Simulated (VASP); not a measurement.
# TiAl14O24 (a cell with a defect) in VASP: further runs

The runs below take TiAl14O24 (a cell with a defect) through single point, with r2SCAN, HSE06.

Program: VASP 6.6.1. These are calculated values, not measurements. Logs are shortened: lines on timing, memory, paths and dates and some standing lists are left out, and cuts for length are marked.

## 1. The cell of the first run

The cell holds a defect, 39 atoms: a = 5.181 Å, b = 10.361 Å, c = 10.361 Å, α = 55.29°, β = 55.29°, γ = 55.29°.

## 2. Single point, r2SCAN

Contents of POSCAR:

```
TiAl14O24
1.0
    2.4039417600      1.3879164200      4.3742070900
   -4.8078835200      2.7758328500      8.7484141900
    0.0000000000     -5.5516656900      8.7484141900
Ti Al O
1 14 24
Direct
    0.8603370800      0.4085588000      0.4151266800
    0.1430378000      0.0698142600      0.0779401800
    0.3228062900      0.1786164900      0.1812992600
    0.6510078600      0.3220300500      0.8257767900
    0.8504258100      0.4236935800      0.9319367200
    0.1523991100      0.0687883600      0.5784134400
    0.3574626000      0.1792788200      0.6661786600
    0.6565821600      0.8246994000      0.3205282900
    0.8582661800      0.9306165800      0.4214845300
    0.1678678100      0.5789328900      0.0646354600
    0.3726674000      0.6554643600      0.1836616800
    0.6437855200      0.8235552900      0.8267982500
    0.8479919400      0.9264440200      0.9269591700
    0.1431165400      0.5753114800      0.5773493900
    0.3538336400      0.6754260600      0.6733090500
    0.4465512500      0.0277714600      0.3745411000
    0.9745237800      0.1099119900      0.2708539600
    0.0861279700      0.3814729800      0.2072817200
    0.7452137800      0.2215770400      0.0285402700
    0.2192485500      0.2718372200      0.4885373000
    0.5544119500      0.4897192000      0.1061471300
    0.4430776600      0.0277860400      0.8746292400
    0.9434215700      0.1205997500      0.7854965000
    0.0572890100      0.3740287300      0.7227047400
    0.7560575400      0.2075673100      0.5429136800
    0.2527565400      0.2770636900      0.9696858300
    0.5476389900      0.4720271800      0.6303150500
    0.4260477900      0.5383482500      0.3834263200
    0.9463790800      0.6274226900      0.2747528900
    0.0650385300      0.8672647900      0.2200679800
    0.7543631200      0.7213869000      0.0268922700
    0.2520668100      0.7799331500      0.4733728100
    0.5686178400      0.9677952400      0.1225857400
    0.4460782200      0.5300330400      0.8684499300
    0.9412106200      0.6266182100      0.7762761600
    0.0570093000      0.8725332200      0.7224169800
    0.7488914400      0.7232747000      0.5283277400
    0.2461253400      0.7852695300      0.9636246500
    0.5587658500      0.9687755800      0.6253262900
```

Contents of INCAR.step1:

```
PREC = Accurate
ENCUT = 580
ISMEAR = -1
SIGMA = 0.01
LREAL = Auto
LASPH = True
NELM = 120
NELECT = 200.0
NBANDS = 124
GGA = PE
ALGO = Normal
EDIFF = 1E-5
LWAVE = True
LCHARG = False
GGA_COMPAT = False
```

Contents of INCAR.step2:

```
PREC = Accurate
ENCUT = 580
EDIFF = 1E-6
ISMEAR = -1
SIGMA = 0.01
LREAL = Auto
LASPH = True
NELM = 120
ALGO = Normal
ISIF = 2
LWAVE = False
LCHARG = False
METAGGA = R2SCAN
LMIXTAU = True
NELECT = 200.0
NBANDS = 124
ISTART = 1
GGA_COMPAT = False
```

Contents of KPOINTS:

```
Automatic mesh
0
Gamma
  1 1 1
  0.25 0.25 0.25
```

Potentials or basis: VASP PAW PBE potentials, release 64 (Ti_sv, Al, O).

On the command line:

```console
$ cat potpaw_PBE.64/Ti_sv/POTCAR potpaw_PBE.64/Al/POTCAR potpaw_PBE.64/O/POTCAR > POTCAR
$ cp INCAR.step1 INCAR
$ mpirun -np 1 vasp_std > vasp.out
$ cp INCAR.step2 INCAR
$ mpirun -np 1 vasp_std > vasp.out
```

OUTCAR:

```text
PREC = Accurate
   ENCUT = 580
   EDIFF = 1E-6
   ISMEAR = -1
   LREAL = Auto
   LASPH = True
   NELM = 120
   ISIF = 2
   METAGGA = R2SCAN
   NELECT = 200.0
   ISTART = 1

 ion  position               nearest neighbor table
   1  0.860  0.409  0.415-  20 1.85  18 1.88  25 1.93  28 1.97  29 2.03  27 2.09   6 2.76  10 2.86
                            14 2.92
   2  0.143  0.070  0.078-  17 1.86  30 1.87  19 1.89  22 1.89  26 2.03  33 2.04   3 2.64   9 2.74
                            13 2.82   5 2.83   3 3.35   7 3.35
   3  0.323  0.179  0.181-  18 1.82  17 1.85  16 1.90  19 1.96  26 1.98  33 2.06   2 2.64   8 2.85
                             4 2.86   6 3.27  10 3.30   2 3.35
   4  0.651  0.322  0.826-  23 1.87  26 1.87  27 1.87  19 1.96  34 1.98  24 1.98   5 2.69  15 2.83
                             7 2.84   3 2.86  13 3.24   5 3.27
   5  0.850  0.424  0.932-  21 1.77  26 1.86  35 1.91  19 1.99  24 2.03  34 2.04   4 2.69  10 2.74
                             2 2.83  14 2.84  12 3.26   4 3.27
   6  0.152  0.069  0.578-  25 1.82  36 1.86  16 1.89  20 1.91  39 1.96  23 2.02   7 2.63   1 2.76
                            13 2.79   9 2.83  15 3.23   7 3.26   3 3.27
   7  0.357  0.179  0.666-  25 1.80  20 1.88  24 1.89  22 1.94  39 2.00  23 2.03   6 2.63   4 2.84
                            12 2.86  14 3.25   6 3.26   2 3.35
   8  0.657  0.825  0.321-  33 1.86  29 1.86  32 1.90  30 1.95  16 1.99  37 2.00   9 2.69  15 2.83
                             3 2.85  11 2.88  13 3.23   9 3.26
   9  0.858  0.931  0.421-  17 1.78  39 1.88  32 1.89  16 1.99  37 2.03  30 2.04   8 2.69   2 2.74
[... 23 lines left out ...]
  26  0.253  0.277  0.970-   5 1.86   4 1.87   3 1.98   2 2.03
  27  0.548  0.472  0.630-   4 1.87  15 1.95  14 1.98   1 2.09
  28  0.426  0.538  0.383-  14 1.79  11 1.80   1 1.97
  29  0.946  0.627  0.275-   8 1.86  11 1.97  10 2.01   1 2.03
  30  0.065  0.867  0.220-   2 1.87  11 1.94   8 1.95   9 2.04
  31  0.754  0.721  0.027-  10 1.90  11 1.91  12 1.98  13 1.98
  32  0.252  0.780  0.473-   9 1.89   8 1.90  15 1.94  14 2.01
  33  0.569  0.968  0.123-  13 1.82   8 1.86   2 2.04   3 2.06
  34  0.446  0.530  0.868-  15 1.84  10 1.86   4 1.98   5 2.04
  35  0.941  0.627  0.776-  12 1.88   5 1.91  14 1.95  15 2.00
  36  0.057  0.873  0.722-   6 1.86  15 1.87  12 2.00  13 2.01
  37  0.749  0.723  0.528-  15 1.87  14 1.87   8 2.00   9 2.03
  38  0.246  0.785  0.964-  13 1.83  12 1.84  10 1.95  11 2.15
  39  0.559  0.969  0.625-  12 1.88   9 1.88   6 1.96   7 2.00

  LATTYP: Found a base centered monoclinic cell.
 ALAT       =    14.1357249055
 B/A-ratio  =     0.6802457681
 C/A-ratio  =     0.3664920511
 COS(beta)  =    -0.1016821385

  Lattice vectors:

 A1 = (   7.2118252800,  -1.3879164300,  -4.3742071000)
 A2 = (   2.4039417600,   6.9395821100,  -4.3742071000)
 A3 = (   2.4039417600,   1.3879164200,   4.3742070900)

Analysis of symmetry for initial positions (statically):
=====================================================================
 Subroutine PRICEL returns:
 Original cell was already a primitive cell.

 Routine SETGRP: Setting up the symmetry group for a
 base centered monoclinic supercell.

 Subroutine GETGRP returns: Found  1 space group operations
 (whereof  1 operations were pure point group operations)
 out of a pool of  4 trial point group operations.

The static configuration has the point symmetry C_1 .

Analysis of symmetry for dynamics (positions and initial velocities):
=====================================================================
 Subroutine PRICEL returns:
 Original cell was already a primitive cell.

 Routine SETGRP: Setting up the symmetry group for a
 base centered monoclinic supercell.

 Subroutine GETGRP returns: Found  1 space group operations
 (whereof  1 operations were pure point group operations)
 out of a pool of  4 trial point group operations.

The dynamic configuration has the point symmetry C_1 .

 Subroutine INISYM returns: Found  1 space group operations
 (whereof  1 operations are pure point group operations),
 and found     1 'primitive' translations

----------------------------------------------------------------------------------------

                                     Primitive cell

  volume of cell :     350.2659

  direct lattice vectors                    reciprocal lattice vectors
     2.403941760  1.387916420  4.374207090     0.207991728  0.120084080  0.076204287
    -4.807883520  2.775832850  8.748414190    -0.103995864  0.060042040  0.038102144
     0.000000000 -5.551665690  8.748414190    -0.000000000 -0.120084080  0.038102144

  length of vectors
     5.180630815 10.361261641 10.361261640     0.251967932  0.125983966  0.125983966

  position of ions in fractional coordinates (direct lattice)
     0.860337080  0.408558800  0.415126680
     0.143037800  0.069814260  0.077940180
     0.322806290  0.178616490  0.181299260
     0.651007860  0.322030050  0.825776790
[... 54 lines left out ...]
   NGXF,Y,Z  is equivalent  to a cutoff of  26.96, 26.96, 26.96 a.u.
 SYSTEM =  unknown system
   PREC   = accura    normal or accurate (medium, high low for compatibility)
   ISTART =      1    job   : 0-new  1-cont  2-samecut
   ICHARG =      0    charge: 1-file 2-atom 10-const
   ISPIN  =      1    spin polarized calculation?
   LNONCOLLINEAR =      F non collinear calculations
   LSORBIT =      F    spin-orbit coupling
   LASPH  =      T    aspherical Exc in radial PAW
   ENCUT  =  580.0 eV  42.63 Ry    6.53 a.u.  10.17 20.35 20.35*2*pi/ulx,y,z
   NELM   =    120;   NELMIN=  2; NELMDL=  0     # of ELM steps
   EDIFF  = 0.1E-05   stopping-criterion for ELM
   LREAL  =      T    real-space projection
   EDIFFG = 0.1E-04   stopping-criterion for IOM
   NSW    =      0    number of steps for IOM
   IBRION =     -1    ionic relax: 0-MD 1-quasi-New 2-CG
   NFREE  =      0    steps in history (QN), initial steepest desc. (CG)
   ISIF   =      2    stress and relaxation
   ISYM   =      2    0-nonsym 1-usesym 2-fastsym
   POTIM  = 0.5000    time-step for ionic-motion
   TEBEG  =    0.0;   TEEND  =   0.0 temperature during run
   PSTRESS=    0.0 pullay stress
   NELECT =     200.0000    total number of electrons
   NUPDOWN=      -1.0000    fix difference up-down
   EMIN   =  10.00;   EMAX   =-10.00  energy-range for DOS
   EFERMI =   0.00;   METHOD = LEGACY
   ISMEAR =    -1;   SIGMA  =   0.01  broadening in eV -4-tet -1-fermi 0-gaus
   EFERMI_NEDOS =   21; number of points for ismear=-14 and -15
   IALGO  =     38    algorithm
   IMIX   =      4    mixing-type and parameters
     AMIX     =   0.40;   BMIX     =  1.00
     AMIX_MAG =   1.60;   BMIX_MAG =  1.00
  volume/ion in A,a.u.               =       8.98        60.61
  Fermi-wavevector in a.u.,A,eV,Ry     =   1.358164  2.566558 25.097435  1.844609
  Thomas-Fermi vector in A             =   2.485021
   LORBIT       =      0    0 simple, 1 ext, 2 COOP (PROOUT), +10 PAW based schemes
   METAGGA = R2SCAN    functional components
   LHFCALC =     F    Hartree Fock is set to
   AEXX    =    0.0000 exact exchange contribution
   IVDW    =     0    specifies the selected vdW correction
   LEPSILON=     F    determine dielectric tensor
   LRPA    =     F    only Hartree local field effects (RPA)
 non-spin polarized calculation
  energy-cutoff  :      580.00
  volume of cell :      350.27
 maximum number of plane-waves:     11107
 NGX is ok and might be reduce to    40
   NGX = 21   NGY = 41   NGZ = 41

 number of electron     199.9999996 magnetization

 Free energy of the ion-electron system (eV)
  ---------------------------------------------------
  ext. energy  EPLUGINS =         0.00000000
  ---------------------------------------------------
  free energy    TOTEN  =      -363.08109977 eV

  energy without entropy =     -363.08109977  energy(sigma->0) =     -363.08109977

 E-fermi :   6.0887     XC(G=0): -12.0406

 val. band max:        5.6578662664   @ k =   0.2500   0.2500   0.2500
 cond. band min:       9.2577841037   @ k =   0.2500   0.2500   0.2500
 fundamental gap:      3.5999178373
 Fermi energy:         6.0887021035

 k-point     1 :       0.2500    0.2500    0.2500
  band No.  band energies     occupation
      1     -52.9959      2.00000
      2     -28.3054      2.00000
      3     -28.2646      2.00000
      4     -28.1758      2.00000
      5     -14.8983      2.00000
      6     -14.0098      2.00000
[... 104 lines left out ...]
    111      15.4873      0.00000
    112      15.5871      0.00000
 [bands above 112 left out]

------------------------ aborting loop because EDIFF is reached ----------------------------------------

  FORCE on cell =-STRESS in cart. coord.  units (eV):
  Direction    XX          YY          ZZ          XY          YZ          ZX
  --------------------------------------------------------------------------------------
  -------------------------------------------------------------------------------------
  Total       12.0194853     14.4919700     16.5515152     -0.8375190     -0.6501227     -0.5135730
  in kB       54.9792250     66.2888019     75.7095215     -3.8309583     -2.9737747     -2.3491726
  external PRESSURE =      65.6591828 kB  Pullay stress =       0.0000000 kB

 VOLUME and BASIS-vectors are now :
 -----------------------------------------------------------------------------
  energy-cutoff  :      580.00
  volume of cell :      350.27
      direct lattice vectors                 reciprocal lattice vectors
     2.403941760  1.387916420  4.374207090     0.207991728  0.120084080  0.076204287
    -4.807883520  2.775832850  8.748414190    -0.103995864  0.060042040  0.038102144
     0.000000000 -5.551665690  8.748414190    -0.000000000 -0.120084080  0.038102144

 POSITION                                       TOTAL-FORCE (eV/Angst)
 -----------------------------------------------------------------------------------
      0.10390      0.02352     10.96923        -0.060141     -0.011923     -0.001077
      0.00820     -0.04038      1.91829        -0.039286     -0.013196      0.061614
     -0.08276     -0.06268      4.56071        -0.053723     -0.013570     -0.035009
      0.01670     -2.78699     12.88913         0.010074     -0.028880      0.050860
      0.00730     -2.81738     15.57955         0.007050     -0.043308     -0.010969
      0.03563     -2.80870      6.32861         0.007642      0.028896      0.043929
[... 31 lines left out ...]
     -3.18381     -2.82834     16.37665         0.020711     -0.012715     -0.047172
     -3.31452     -0.00692     16.39002        -0.039651     -0.018119     -0.005669
 -----------------------------------------------------------------------------------
    total drift:                               -0.007699     -0.009794      0.000203

  FREE ENERGIE OF THE ION-ELECTRON SYSTEM (eV)
  ---------------------------------------------------
  free  energy   TOTEN  =      -363.0810997698 eV

  energy  without entropy=     -363.0810997698  energy(sigma->0) =     -363.08109977
```

It took 20 min on 1 thread of Intel Xeon 8259CL, shared host; peak memory 0.71 GiB.

Results:

```yaml
Free_energy: -363.0811 eV
Largest_force: 0.298 eV/Å
```

Forces on the atoms (eV/Å):
```
Ti  -0.060 -0.012 -0.001
Al  -0.039 -0.013  0.062
Al  -0.054 -0.014 -0.035
Al   0.010 -0.029  0.051
Al   0.007 -0.043 -0.011
Al   0.008  0.029  0.044
Al  -0.009  0.055 -0.050
Al  -0.001  0.020  0.054
Al  -0.048  0.016 -0.010
Al   0.048 -0.008  0.030
Al   0.052 -0.044 -0.034
Al  -0.019  0.015  0.036
Al  -0.003 -0.004 -0.011
Al   0.004  0.000  0.013
Al   0.002  0.004 -0.031
O    0.060 -0.025 -0.024
O    0.272  0.060 -0.105
O    0.070  0.100  0.061
O    0.004  0.073 -0.010
O    0.068 -0.231 -0.065
O   -0.189  0.188 -0.101
O    0.064 -0.020  0.005
O    0.009  0.009 -0.032
O   -0.040 -0.028  0.003
O    0.071 -0.117  0.078
O    0.005 -0.010  0.010
O   -0.087 -0.074  0.041
O   -0.137  0.022  0.073
O   -0.034  0.110  0.042
O   -0.044 -0.034  0.001
O   -0.023  0.050  0.002
O    0.025 -0.040 -0.001
O    0.003 -0.007 -0.025
O    0.011 -0.002 -0.003
O    0.025  0.039 -0.003
O   -0.016 -0.017  0.007
O    0.004  0.013 -0.007
O    0.021 -0.013 -0.047
O   -0.040 -0.018 -0.006
```

Caveat: the k points lie up to 1.22 Å⁻¹ apart; the cell carries a net charge on a neutralising background, which shifts energy and pressure; the cell is charged against a uniform background, so pressure and absolute levels hang on convention; the PAW data sets were made with another functional, which shifts forces and pressure a little.

## 3. Single point, HSE06

Contents of POSCAR:

```
TiAl14O24
1.0
    2.4039417600      1.3879164200      4.3742070900
   -4.8078835200      2.7758328500      8.7484141900
    0.0000000000     -5.5516656900      8.7484141900
Ti Al O
1 14 24
Direct
    0.6417157600      0.3339821200      0.3400720600
    0.1482548000      0.0757937000      0.0732233000
    0.3590417300      0.1717718400      0.1732815400
    0.6437630400      0.3276335700      0.8179925600
    0.8455548400      0.4285538600      0.9238729500
    0.1446505300      0.0828349600      0.5693643100
    0.3496314600      0.1706401600      0.6798594300
    0.6516298200      0.8171664200      0.3249250800
    0.8509590700      0.9233984300      0.4265742200
    0.1294907100      0.5654932600      0.0930919900
    0.3341896600      0.6845015800      0.1696727400
    0.6541515200      0.8220971600      0.8221650700
    0.8582338500      0.9223029300      0.9250565200
    0.1792469800      0.5678297400      0.5699604500
    0.3590467700      0.6711408300      0.6787650300
    0.4448294100      0.0264173200      0.3745665000
    0.9545936700      0.1187321700      0.2766316700
    0.0759812100      0.3657617200      0.2100814300
    0.7532150700      0.2207925300      0.0253836900
    0.2828916700      0.2605223000      0.4767212800
    0.5557718000      0.4743362200      0.1211184300
    0.4450804900      0.0266773700      0.8760927300
    0.9433266900      0.1237625500      0.7798338400
    0.0554971800      0.3745773800      0.7207904900
    0.7460417200      0.2061600000      0.5410687700
    0.2500785600      0.2756798500      0.9686432700
    0.5275208000      0.4782194400      0.6386703600
    0.4159230700      0.5418677800      0.3671256100
    0.9476442100      0.6429346000      0.2589219200
    0.0560562800      0.8806419000      0.2186015000
    0.7477029000      0.7221992900      0.0272402300
    0.2492789600      0.7794428900      0.4715561800
    0.5609883500      0.9728340200      0.1219709600
    0.4370256200      0.5289821700      0.8813113900
    0.9333859500      0.6265082100      0.7808044700
    0.0589755100      0.8744200700      0.7208566900
    0.7568039500      0.7205838600      0.5270267300
    0.2559663100      0.7854430900      0.9633521500
    0.5585462000      0.9636203500      0.6280454800
```

Contents of INCAR.step1:

```
SYSTEM = TiAl14O24
PREC     = Accurate       ! precision mode
ENCUT    = 520            ! plane-wave cutoff, eV
EDIFF    = 1E-5           ! SCF threshold, eV
ISMEAR   = -1             ! smearing method
SIGMA    = 0.01           ! smearing width, eV
LREAL    = Auto         
LASPH    = .True.         ! aspherical terms in the spheres
NELM     = 120            ! most SCF steps
ALGO     = Normal         ! electronic algorithm
ISIF     = 2              ! what is computed and relaxed
LWAVE    = .True.         ! write WAVECAR
GGA      = PE             ! functional
NELECT   = 200.0        
NBANDS   = 124            ! bands
GGA_COMPAT= .False.
```

Contents of INCAR.step2:

```
SYSTEM = TiAl14O24
PREC     = Accurate       ! precision mode
ENCUT    = 520            ! plane-wave cutoff, eV
EDIFF    = 1E-6           ! SCF threshold, eV
ISMEAR   = -1             ! smearing method
SIGMA    = 0.01           ! smearing width, eV
LREAL    = Auto         
LASPH    = .True.         ! aspherical terms in the spheres
NELM     = 120            ! most SCF steps
ALGO     = Normal         ! electronic algorithm
ISIF     = 2              ! what is computed and relaxed
LWAVE    = .False.        ! write WAVECAR
LCHARG   = .True.         ! write CHGCAR
GGA      = PE             ! functional
LHFCALC  = .True.         ! exact exchange
HFSCREEN = 0.2079         ! screening, 1/A
PRECFOCK = Fast         
LELF     = .True.         ! ELF
LVHAR    = .True.       
ISTART   = 1            
NELECT   = 200.0        
NBANDS   = 124            ! bands
GGA_COMPAT= .False.
```

KPOINTS is that of step 2.

Potentials or basis: VASP PAW PBE potentials, release 64 (Ti_sv, Al, O).

On the command line:

```console
$ cat potpaw_PBE.64/Ti_sv/POTCAR potpaw_PBE.64/Al/POTCAR potpaw_PBE.64/O/POTCAR > POTCAR
$ cp INCAR.step1 INCAR
$ mpirun -np 1 vasp_std > vasp.out
$ cp INCAR.step2 INCAR
$ mpirun -np 1 vasp_std > vasp.out
```

Run time: 30 min. Hardware: 1 thread of Intel Xeon 8259CL, shared host; peak memory 0.72 GiB.

The run converged. Its results:

```
Free energy   : -341.5355 eV
Largest force : 0.424 eV/Å
```

Forces on the atoms (eV/Å):
```
Ti  -0.046 -0.116  0.037
Al   0.012  0.009  0.002
Al   0.014  0.022  0.008
Al  -0.007  0.064 -0.017
Al  -0.027  0.036 -0.049
Al  -0.050  0.039  0.057
Al  -0.001  0.011 -0.042
Al   0.047 -0.023 -0.011
Al   0.035 -0.047 -0.042
Al  -0.001 -0.064  0.024
Al  -0.081 -0.041 -0.032
Al   0.001  0.003 -0.022
Al   0.011  0.028 -0.011
Al   0.039  0.024  0.051
Al   0.051  0.012 -0.058
O    0.054  0.022 -0.008
O   -0.017  0.031  0.030
O   -0.024 -0.019 -0.195
O   -0.017  0.009  0.006
O    0.300  0.063  0.293
O    0.000 -0.049  0.052
O    0.025  0.000 -0.003
O    0.032  0.023  0.009
O   -0.014 -0.074  0.024
O   -0.052  0.051 -0.242
O    0.017 -0.055 -0.009
O   -0.246 -0.240  0.151
O    0.137 -0.034 -0.250
O   -0.062  0.327  0.131
O   -0.022 -0.003  0.021
O   -0.035  0.050 -0.003
O    0.005 -0.006 -0.013
O   -0.063 -0.003 -0.001
O    0.057  0.015  0.016
O    0.007 -0.011  0.028
O   -0.010 -0.071 -0.010
O   -0.069  0.049  0.005
O   -0.001 -0.026  0.050
O    0.001 -0.005  0.023
```

Levels at points of the mesh, in eV from the Fermi level:
| k point | band 98 | band 99 | band 100 | band 101 | band 102 | band 103 |
| --- | --- | --- | --- | --- | --- | --- |
| (0.25, 0.25, 0.25) | -0.80 | -0.52 | -0.26 | 4.72 | 4.96 | 5.10 |

Caveat: the k points lie up to 1.22 Å⁻¹ apart; the cell carries a net charge on a neutralising background, which shifts energy and pressure; the cell is charged against a uniform background, so pressure and absolute levels hang on convention; the PAW data sets were made with another functional, which shifts forces and pressure a little.
